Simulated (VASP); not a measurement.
# LiCNO (R3m) in VASP: a series of runs

The runs below take LiCNO through single point, relaxation of cell and atoms, with PBEsol.

Everything below comes from runs of VASP 6.6.1. Logs are shortened: lines on timing, memory, paths and dates and some standing lists are left out, and cuts for length are marked.

**1. The cell of the first run**

It takes space group R3m (No. 160, trigonal). Conventional cell: a = 3.236 Å, b = 3.236 Å, c = 14.249 Å, α = 90.00°, β = 90.00°, γ = 120.00°. Within 2.8 Å of Li (site symmetry 3m) lie 3 N at 2.14 Å and 3 O at 2.27 Å. Within 1.6 Å of C (site symmetry 3m) lie 1 N at 1.19 Å and 1 O at 1.22 Å. Within 1.6 Å of N (site symmetry 3m) lie 1 C at 1.19 Å. Within 1.6 Å of O (site symmetry 3m) lie 1 C at 1.22 Å.

**2. Single point, PBEsol**

The input, INCAR:

```
PREC = Accurate
ENCUT = 520
EDIFF = 1E-6
ISMEAR = 0
SIGMA = 0.01
LREAL = F
LASPH = T
NELM = 80
ALGO = Normal
ISIF = 2
LWAVE = F
LCHARG = F
GGA = PS
NBANDS = 17
```

The input, KPOINTS:

```
regular mesh
0
Gamma
  9 9 9
```

The input, POSCAR:

```
LiCNO
1.0
    1.6179383610      0.9341171483      4.7497634635
   -1.6179383610      0.9341171483      4.7497634635
    0.0000000000     -1.8682342966      4.7497634635
Li C N O
1 1 1 1
Direct
    0.0069068021      0.0069068021      0.0069068021
    0.4970943231      0.4970943231      0.4970943231
    0.4134906014      0.4134906014      0.4134906014
    0.5825082735      0.5825082735      0.5825082735
```

Potentials or basis: VASP PAW PBE potentials, release 64 (Li_sv, C, N, O).

Started as:

```bash
cat potpaw_PBE.64/Li_sv/POTCAR potpaw_PBE.64/C/POTCAR potpaw_PBE.64/N/POTCAR potpaw_PBE.64/O/POTCAR > POTCAR
mpirun -np 1 vasp_std > vasp.out
```

OUTCAR:

```text
PREC = Accurate
   ENCUT = 520
   EDIFF = 1E-6
   ISMEAR = 0
   LREAL = F
   LASPH = T
   NELM = 80
   ISIF = 2
   GGA = PS

 ion  position               nearest neighbor table
   1  0.007  0.007  0.007-   3 2.14   3 2.14   3 2.14   4 2.27   4 2.27   4 2.27
   2  0.497  0.497  0.497-   3 1.19   4 1.22
   3  0.413  0.413  0.413-   2 1.19   1 2.14   1 2.14   1 2.14
   4  0.583  0.583  0.583-   2 1.22   1 2.27   1 2.27   1 2.27

  LATTYP: Found a trigonal (rhomboedric) cell.
 ALAT       =     5.1039741718
 COS(alpha) =     0.7990273292

  Lattice vectors:

 A1 = (   1.6179383610,   0.9341171483,   4.7497634635)
 A2 = (  -1.6179383610,   0.9341171483,   4.7497634635)
 A3 = (   0.0000000000,  -1.8682342966,   4.7497634635)

Analysis of symmetry for initial positions (statically):
=====================================================================
 Subroutine PRICEL returns:
 Original cell was already a primitive cell.

 Routine SETGRP: Setting up the symmetry group for a
 trigonal (rhombohedral) supercell.

 Subroutine GETGRP returns: Found  6 space group operations
 (whereof  6 operations were pure point group operations)
 out of a pool of 12 trial point group operations.

The static configuration has the point symmetry C_3v.

Analysis of symmetry for dynamics (positions and initial velocities):
=====================================================================
 Subroutine PRICEL returns:
 Original cell was already a primitive cell.

 Routine SETGRP: Setting up the symmetry group for a
 trigonal (rhombohedral) supercell.

 Subroutine GETGRP returns: Found  6 space group operations
 (whereof  6 operations were pure point group operations)
 out of a pool of 12 trial point group operations.

The dynamic configuration has the point symmetry C_3v.

 Subroutine INISYM returns: Found  6 space group operations
 (whereof  6 operations are pure point group operations),
 and found     1 'primitive' translations

----------------------------------------------------------------------------------------

                                     Primitive cell

  volume of cell :      43.0712

  direct lattice vectors                    reciprocal lattice vectors
     1.617938361  0.934117148  4.749763463     0.309035259  0.178421590  0.070178933
    -1.617938361  0.934117148  4.749763463    -0.309035259  0.178421590  0.070178933
     0.000000000 -1.868234297  4.749763463     0.000000000 -0.356843180  0.070178933

  length of vectors
     5.103974172  5.103974172  5.103974172     0.363678618  0.363678618  0.363678618

  position of ions in fractional coordinates (direct lattice)
     0.006906802  0.006906802  0.006906802
     0.497094323  0.497094323  0.497094323
     0.413490601  0.413490601  0.413490601
     0.582508273  0.582508273  0.582508273

  ion indices of the primitive-cell ions
   primitive index   ion index
                 1           1
                 2           2
                 3           3
                 4           4

----------------------------------------------------------------------------------------

 KPOINTS: regular mesh

Automatic generation of k-mesh.
 Grid dimensions read from file:
 generate k-points for:    9    9    9

 Generating k-lattice:

  Cartesian coordinates                     Fractional coordinates (reciprocal lattice)
     0.034337251  0.019824621  0.007797659     0.111111111  0.000000000  0.000000000
    -0.034337251  0.019824621  0.007797659     0.000000000  0.111111111  0.000000000
     0.000000000 -0.039649242  0.007797659     0.000000000  0.000000000  0.111111111

  Length of vectors
     0.040408735  0.040408735  0.040408735

  Shift w.r.t. Gamma in fractional coordinates (k-lattice)
     0.000000000  0.000000000  0.000000000

 Subroutine IBZKPT returns following result:
 ===========================================

 Found     85 irreducible k-points:

 Following reciprocal coordinates:
            Coordinates               Weight
  0.000000  0.000000  0.000000      1.000000
  0.111111 -0.000000 -0.000000      6.000000
  0.222222 -0.000000 -0.000000      6.000000
  0.333333 -0.000000  0.000000      6.000000
  0.444444 -0.000000 -0.000000      6.000000
  0.111111  0.111111 -0.000000      6.000000
[... 16 lines left out ...]
 -0.333333  0.333333  0.000000      6.000000
  0.444444  0.444444 -0.000000      6.000000
 [... further k-points ...]
   k-points           NKPTS =     85   k-points in BZ     NKDIM =     85   number of bands    NBANDS=     17
   number of dos      NEDOS =    301   number of ions     NIONS =      4
   total plane-waves  NPLWV =  64000
   dimension x,y,z NGX =    40 NGY =   40 NGZ =   40
   dimension x,y,z NGXF=    80 NGYF=   80 NGZF=   80
   ions per type =               1   1   1   1
   NGX,Y,Z   is equivalent  to a cutoff of  13.03, 13.03, 13.03 a.u.
   NGXF,Y,Z  is equivalent  to a cutoff of  26.06, 26.06, 26.06 a.u.
 SYSTEM =  unknown system
   PREC   = accura    normal or accurate (medium, high low for compatibility)
   ISTART =      0    job   : 0-new  1-cont  2-samecut
   ICHARG =      2    charge: 1-file 2-atom 10-const
   ISPIN  =      1    spin polarized calculation?
   LNONCOLLINEAR =      F non collinear calculations
   LSORBIT =      F    spin-orbit coupling
   LASPH  =      T    aspherical Exc in radial PAW
   ENCUT  =  520.0 eV  38.22 Ry    6.18 a.u.   9.49  9.49  9.49*2*pi/ulx,y,z
   NELM   =     80;   NELMIN=  2; NELMDL= -5     # of ELM steps
   EDIFF  = 0.1E-05   stopping-criterion for ELM
   LREAL  =      F    real-space projection
   EDIFFG = 0.1E-04   stopping-criterion for IOM
   NSW    =      0    number of steps for IOM
   IBRION =     -1    ionic relax: 0-MD 1-quasi-New 2-CG
   NFREE  =      0    steps in history (QN), initial steepest desc. (CG)
   ISIF   =      2    stress and relaxation
   ISYM   =      2    0-nonsym 1-usesym 2-fastsym
   POTIM  = 0.5000    time-step for ionic-motion
   TEBEG  =    0.0;   TEEND  =   0.0 temperature during run
   PSTRESS=    0.0 pullay stress
   NELECT =      18.0000    total number of electrons
   NUPDOWN=      -1.0000    fix difference up-down
   EMIN   =  10.00;   EMAX   =-10.00  energy-range for DOS
   EFERMI =   0.00;   METHOD = LEGACY
   ISMEAR =     0;   SIGMA  =   0.01  broadening in eV -4-tet -1-fermi 0-gaus
   EFERMI_NEDOS =   21; number of points for ismear=-14 and -15
   IALGO  =     38    algorithm
   IMIX   =      4    mixing-type and parameters
     AMIX     =   0.40;   BMIX     =  1.00
     AMIX_MAG =   1.60;   BMIX_MAG =  1.00
  volume/ion in A,a.u.               =      10.77        72.66
  Fermi-wavevector in a.u.,A,eV,Ry     =   1.223968  2.312965 20.382864  1.498098
  Thomas-Fermi vector in A             =   2.359060
   LORBIT       =      0    0 simple, 1 ext, 2 COOP (PROOUT), +10 PAW based schemes
   GGA     = PS    functional components
   LHFCALC =     F    Hartree Fock is set to
   AEXX    =    0.0000 exact exchange contribution
   IVDW    =     0    specifies the selected vdW correction
   LEPSILON=     F    determine dielectric tensor
   LRPA    =     F    only Hartree local field effects (RPA)
 non-spin polarized calculation
 Gauss-broadening in eV      SIGMA  =   0.01
  energy-cutoff  :      520.00
  volume of cell :       43.07
 maximum number of plane-waves:      1175
 NGX is ok and might be reduce to    40
   NGX = 19   NGY = 19   NGZ = 19

 number of electron      18.0000001 magnetization

 Free energy of the ion-electron system (eV)
  ---------------------------------------------------
  ext. energy  EPLUGINS =         0.00000000
  ---------------------------------------------------
  free energy    TOTEN  =       -29.32966180 eV

  energy without entropy =      -29.32966180  energy(sigma->0) =      -29.32966180

 E-fermi :   0.3228     XC(G=0):  -9.3278

 val. band max:        0.2342065461   @ k =   0.4444   0.4444   0.4444
 cond. band min:       4.9045315168   @ k =   0.0000   0.0000   0.0000
 fundamental gap:      4.6703249707
 Fermi energy:         0.3228384126

 k-point     1 :       0.0000    0.0000    0.0000
  band No.  band energies     occupation
      1     -42.2546      2.00000
      2     -20.9457      2.00000
      3     -16.1140      2.00000
      4      -7.1244      2.00000
      5      -3.6972      2.00000
      6      -3.6972      2.00000
[... 9 lines left out ...]
     16      15.5166      0.00000
     17      15.5166      0.00000

 k-point     2 :       0.1111   -0.0000   -0.0000
  band No.  band energies     occupation
      1     -42.2536      2.00000
      2     -20.9197      2.00000
      3     -16.0785      2.00000
      4      -7.0715      2.00000
      5      -3.9701      2.00000
      6      -3.7387      2.00000
[... 9 lines left out ...]
     16      14.9028      0.00000
     17      15.5911      0.00000

 k-point     3 :       0.2222   -0.0000   -0.0000
  band No.  band energies     occupation
      1     -42.2510      2.00000
      2     -20.8532      2.00000
      3     -15.9857      2.00000
      4      -6.9324      2.00000
      5      -4.5900      2.00000
      6      -3.8415      2.00000
[... 9 lines left out ...]
     16      14.5155      0.00000
     17      15.6463      0.00000

 k-point     4 :       0.3333   -0.0000    0.0000
  band No.  band energies     occupation
      1     -42.2481      2.00000
      2     -20.7761      2.00000
      3     -15.8749      2.00000
      4      -6.7606      2.00000
      5      -5.2205      2.00000
      6      -3.9546      2.00000
[... 9 lines left out ...]
     16      14.4795      0.00000
     17      15.5909      0.00000

 k-point     5 :       0.4444   -0.0000   -0.0000
  band No.  band energies     occupation
      1     -42.2462      2.00000
      2     -20.7248      2.00000
      3     -15.7990      2.00000
      4      -6.6341      2.00000
      5      -5.6106      2.00000
      6      -4.0263      2.00000
[... 9 lines left out ...]
     16      14.2838      0.00000
     17      15.5168      0.00000

 k-point     6 :       0.1111    0.1111   -0.0000
  band No.  band energies     occupation
      1     -42.2536      2.00000
      2     -20.9191      2.00000
      3     -16.0814      2.00000
      4      -7.0528      2.00000
      5      -3.9565      2.00000
      6      -3.7586      2.00000
[... 9 lines left out ...]
     16      15.0186      0.00000
     17      15.4923      0.00000

 k-point     7 :       0.2222    0.1111   -0.0000
  band No.  band energies     occupation
      1     -42.2518      2.00000
      2     -20.8723      2.00000
      3     -16.0195      2.00000
      4      -6.9401      2.00000
      5      -4.3813      2.00000
      6      -3.8598      2.00000
[... 9 lines left out ...]
     16      14.4785      0.00000
     17      15.5943      0.00000

 k-point     8 :       0.3333    0.1111    0.0000
  band No.  band energies     occupation
      1     -42.2491      2.00000
      2     -20.8002      2.00000
      3     -15.9178      2.00000
      4      -6.7753      2.00000
      5      -4.9618      2.00000
      6      -4.0202      2.00000
[... 9 lines left out ...]
     16      14.3945      0.00000
     17      15.5198      0.00000
[... 203 lines left out ...]
      1     -42.2469      2.00000
      2     -20.7419      2.00000
      3     -15.8244      2.00000
      4      -6.6928      2.00000
      5      -5.1906      2.00000
      6      -4.3657      2.00000
[... 9 lines left out ...]
     16      14.5336      0.00000
     17      15.6414      0.00000

 k-point    20 :       0.3333    0.3333   -0.0000
  band No.  band energies     occupation
      1     -42.2481      2.00000
      2     -20.7711      2.00000
      3     -15.8962      2.00000
      4      -6.6069      2.00000
      5      -5.1804      2.00000
      6      -4.0786      2.00000
[... 9 lines left out ...]
     16      14.6072      0.00000
     17      16.0526      0.00000

 k-point    21 :       0.4444    0.3333    0.0000
  band No.  band energies     occupation
      1     -42.2467      2.00000
      2     -20.7317      2.00000
      3     -15.8410      2.00000
      4      -6.4871      2.00000
      5      -5.3840      2.00000
      6      -4.2873      2.00000
[... 9 lines left out ...]
     16      14.5871      0.00000
     17      16.3366      0.00000

 k-point    22 :      -0.4444    0.3333    0.0000
  band No.  band energies     occupation
      1     -42.2454      2.00000
      2     -20.6980      2.00000
      3     -15.7862      2.00000
      4      -6.4158      2.00000
      5      -5.3645      2.00000
      6      -4.6864      2.00000
[... 9 lines left out ...]
     16      14.3976      0.00000
     17      16.7481      0.00000

 k-point    23 :      -0.3333    0.3333    0.0000
  band No.  band energies     occupation
      1     -42.2450      2.00000
      2     -20.6862      2.00000
      3     -15.7584      2.00000
      4      -6.4453      2.00000
      5      -5.1218      2.00000
      6      -5.0480      2.00000
[... 9 lines left out ...]
     16      14.1067      0.00000
     17      16.6569      0.00000

 k-point    24 :       0.4444    0.4444   -0.0000
  band No.  band energies     occupation
      1     -42.2462      2.00000
      2     -20.7182      2.00000
      3     -15.8277      2.00000
      4      -6.4113      2.00000
      5      -5.5795      2.00000
      6      -4.1853      2.00000
[... 9 lines left out ...]
     16      14.6790      0.00000
     17      16.2966      0.00000

 [... further k-points ...]

------------------------ aborting loop because EDIFF is reached ----------------------------------------

  FORCE on cell =-STRESS in cart. coord.  units (eV):
  Direction    XX          YY          ZZ          XY          YZ          ZX
  --------------------------------------------------------------------------------------
  -------------------------------------------------------------------------------------
  Total       -0.0756334     -0.0756334      0.8113942      0.0000000      0.0000000      0.0000000
  in kB       -2.8134399     -2.8134399     30.1825496      0.0000000      0.0000000      0.0000000
  external PRESSURE =       8.1852232 kB  Pullay stress =       0.0000000 kB

 VOLUME and BASIS-vectors are now :
 -----------------------------------------------------------------------------
  energy-cutoff  :      520.00
  volume of cell :       43.07
      direct lattice vectors                 reciprocal lattice vectors
     1.617938361  0.934117148  4.749763463     0.309035259  0.178421590  0.070178933
    -1.617938361  0.934117148  4.749763463    -0.309035259  0.178421590  0.070178933
     0.000000000 -1.868234297  4.749763463     0.000000000 -0.356843180  0.070178933

 POSITION                                       TOTAL-FORCE (eV/Angst)
 -----------------------------------------------------------------------------------
      0.00000      0.00000      0.09842         0.000000     -0.000000     -0.017057
      0.00000      0.00000      7.08324         0.000000     -0.000000     -0.209070
      0.00000      0.00000      5.89195         0.000000     -0.000000     -0.232135
      0.00000      0.00000      8.30033         0.000000      0.000000      0.458262
 -----------------------------------------------------------------------------------
    total drift:                               -0.000000      0.000000      0.001223

  FREE ENERGIE OF THE ION-ELECTRON SYSTEM (eV)
  ---------------------------------------------------
  free  energy   TOTEN  =       -29.3296617966 eV

  energy  without entropy=      -29.3296617966  energy(sigma->0) =      -29.32966180
```

Run time: 68 s. Hardware: 1 thread of Intel Xeon 6975P-C (Granite Rapids), shared host; peak memory 0.26 GiB.

Results:

```
Free energy            : -29.3297 eV
Largest force          : 0.458 eV/Å
Band gap on the k mesh : 4.67 eV, indirect (least direct gap 4.82 eV)
```

Forces on the atoms (eV/Å):
```
Li   0.000  0.000 -0.017
C    0.000  0.000 -0.209
N    0.000  0.000 -0.232
O    0.000  0.000  0.458
```

Caveat: the cutoff is under 1.25 times the usual one of these potentials, so pressure, stress and relaxed cells hold a basis-set (Pulay) error; the PAW data sets were made with another functional, which shifts forces and pressure a little.

**3. Relaxation of cell and atoms, PBEsol**

The input, INCAR:

```
SYSTEM = LiCNO
  ALGO = Normal
  EDIFF = 1E-7
  EDIFFG = -0.001
  ENCUT = 600
  GGA = PS
  IBRION = 2
  ISIF = 3
  ISMEAR = 0
  LASPH = .True.
  LCHARG = .False.
  LREAL = .False.
  LWAVE = .False.
  NELM = 80
  NSW = 80
  PREC = Accurate
  SIGMA = 0.01
```

The input, KPOINTS:

```
k-points
0
Gamma
  9 9 9
  0 0 0
```

The input, POSCAR:

```
LiCNO
1.0
    1.6181363909      0.9342314809      4.7496941307
   -1.6181363909      0.9342314809      4.7496941307
    0.0000000000     -1.8684629618      4.7496941307
Li C N O
1 1 1 1
Direct
    0.0069093218      0.0069093218      0.0069093218
    0.4970934046      0.4970934046      0.4970934046
    0.4134882066      0.4134882066      0.4134882066
    0.5825090671      0.5825090671      0.5825090671
```

Potentials or basis: VASP PAW PBE potentials, release 64 (Li_sv, C, N, O).

Started as:

```bash
cat potpaw_PBE.64/Li_sv/POTCAR potpaw_PBE.64/C/POTCAR potpaw_PBE.64/N/POTCAR potpaw_PBE.64/O/POTCAR > POTCAR
mpirun -np 1 vasp_std > vasp.out
```

Wall time 19 min (1 thread of Intel Xeon 6975P-C (Granite Rapids), shared host); peak memory 0.33 GiB.

Results (log left out):

* Free energy: -29.3396 eV
* Relaxed volume: 10.63 Å³/atom
* Relaxed cell: a = 5.098 Å, b = 5.098 Å, c = 5.098 Å, α = 36.77°, β = 36.77°, γ = 36.77°
* Space group after relaxing (to 0.05 Å): R3m (No. 160)
* Energy gained by relaxing: 0.6 meV/atom
* Ionic steps: 74
* Pressure after relaxing: 0.0 GPa
* Band gap on the k mesh: 4.66 eV, indirect (least direct gap 4.81 eV)

Step by step:
| step | energy change (eV) | largest force (eV/Å) | pressure (GPa) | volume (Å³) |
| --- | --- | --- | --- | --- |
| 1 | 0.0000 | 0.4445 | 0.60 | 43.08 |
| 3 | -0.0014 | 0.0747 | -0.33 | 43.12 |
| 5 | -0.0009 | 0.4388 | -0.64 | 43.02 |
| 7 | -0.0016 | 0.0610 | -0.33 | 43.02 |
| 9 | -0.0022 | 0.0334 | 0.23 | 42.45 |
| 11 | -0.0022 | 0.0588 | -0.05 | 42.53 |
| 13 | -0.0023 | 0.0406 | 0.01 | 42.52 |
| 15 | -0.0025 | 0.0142 | 0.07 | 42.46 |
| 17 | -0.0025 | 0.0782 | 0.01 | 42.47 |
| 19 | -0.0025 | 0.0163 | 0.00 | 42.48 |
| 21 | -0.0025 | 0.0130 | 0.00 | 42.48 |
| 23 | -0.0025 | 0.0186 | 0.02 | 42.53 |
| 25 | -0.0025 | 0.0030 | 0.00 | 42.51 |
| 27 | -0.0025 | 0.0156 | -0.04 | 42.52 |
| 29 | -0.0025 | 0.0093 | -0.02 | 42.52 |
| 31 | -0.0025 | 0.0046 | -0.02 | 42.52 |
| 33 | -0.0025 | 0.0152 | -0.03 | 42.54 |
| 35 | -0.0025 | 0.0063 | -0.02 | 42.53 |
| 37 | -0.0025 | 0.0040 | 0.00 | 42.53 |
| 39 | -0.0025 | 0.0031 | -0.02 | 42.53 |
| 41 | -0.0025 | 0.0033 | -0.01 | 42.53 |
| 43 | -0.0025 | 0.0032 | -0.01 | 42.53 |
| 45 | -0.0025 | 0.0060 | 0.00 | 42.53 |
| 47 | -0.0025 | 0.0106 | 0.01 | 42.53 |
| 49 | -0.0025 | 0.0063 | 0.01 | 42.53 |
| 51 | -0.0025 | 0.0014 | 0.01 | 42.52 |
| 53 | -0.0025 | 0.0032 | 0.01 | 42.53 |
| 55 | -0.0025 | 0.0033 | -0.01 | 42.53 |
| 57 | -0.0025 | 0.0022 | -0.01 | 42.53 |
| 59 | -0.0025 | 0.0047 | -0.01 | 42.53 |
| 61 | -0.0025 | 0.0028 | -0.01 | 42.53 |
| 63 | -0.0025 | 0.0018 | 0.00 | 42.53 |
| 65 | -0.0025 | 0.0018 | 0.00 | 42.53 |
| 67 | -0.0025 | 0.0043 | 0.00 | 42.53 |
| 69 | -0.0025 | 0.0044 | -0.01 | 42.53 |
| 71 | -0.0025 | 0.0051 | 0.00 | 42.52 |
| 73 | -0.0025 | 0.0012 | 0.00 | 42.52 |
| 74 | -0.0025 | 0.0007 | 0.00 | 42.52 |

Final structure:
```cif
data_structure
_symmetry_space_group_name_H-M 'P 1'
_symmetry_Int_Tables_number 1
_cell_length_a 5.0978
_cell_length_b 5.0978
_cell_length_c 5.0978
_cell_angle_alpha 36.772
_cell_angle_beta 36.772
_cell_angle_gamma 36.772
_cell_volume 42.52
loop_
_atom_site_label
_atom_site_type_symbol
_atom_site_fract_x
_atom_site_fract_y
_atom_site_fract_z
_atom_site_occupancy
Li1 Li 0.00563 0.00563 0.00563 1
C1 C 0.49738 0.49738 0.49738 1
N1 N 0.41369 0.41369 0.41369 1
O1 O 0.58330 0.58330 0.58330 1
```

Levels at points of the mesh, in eV from the valence-band top:
```tsv
k point	band 5	band 6	band 7	band 8	band 9	band 10	band 11	band 12	band 13
(0.00, 0.00, 0.00)	-3.88	-3.88	-3.40	-0.15	-0.15	4.66	7.90	7.90	9.42
```

Caveat: the cutoff is under 1.25 times the usual one of these potentials, so pressure, stress and relaxed cells hold a basis-set (Pulay) error; the PAW data sets were made with another functional, which shifts forces and pressure a little. A k mesh can miss the band edges.
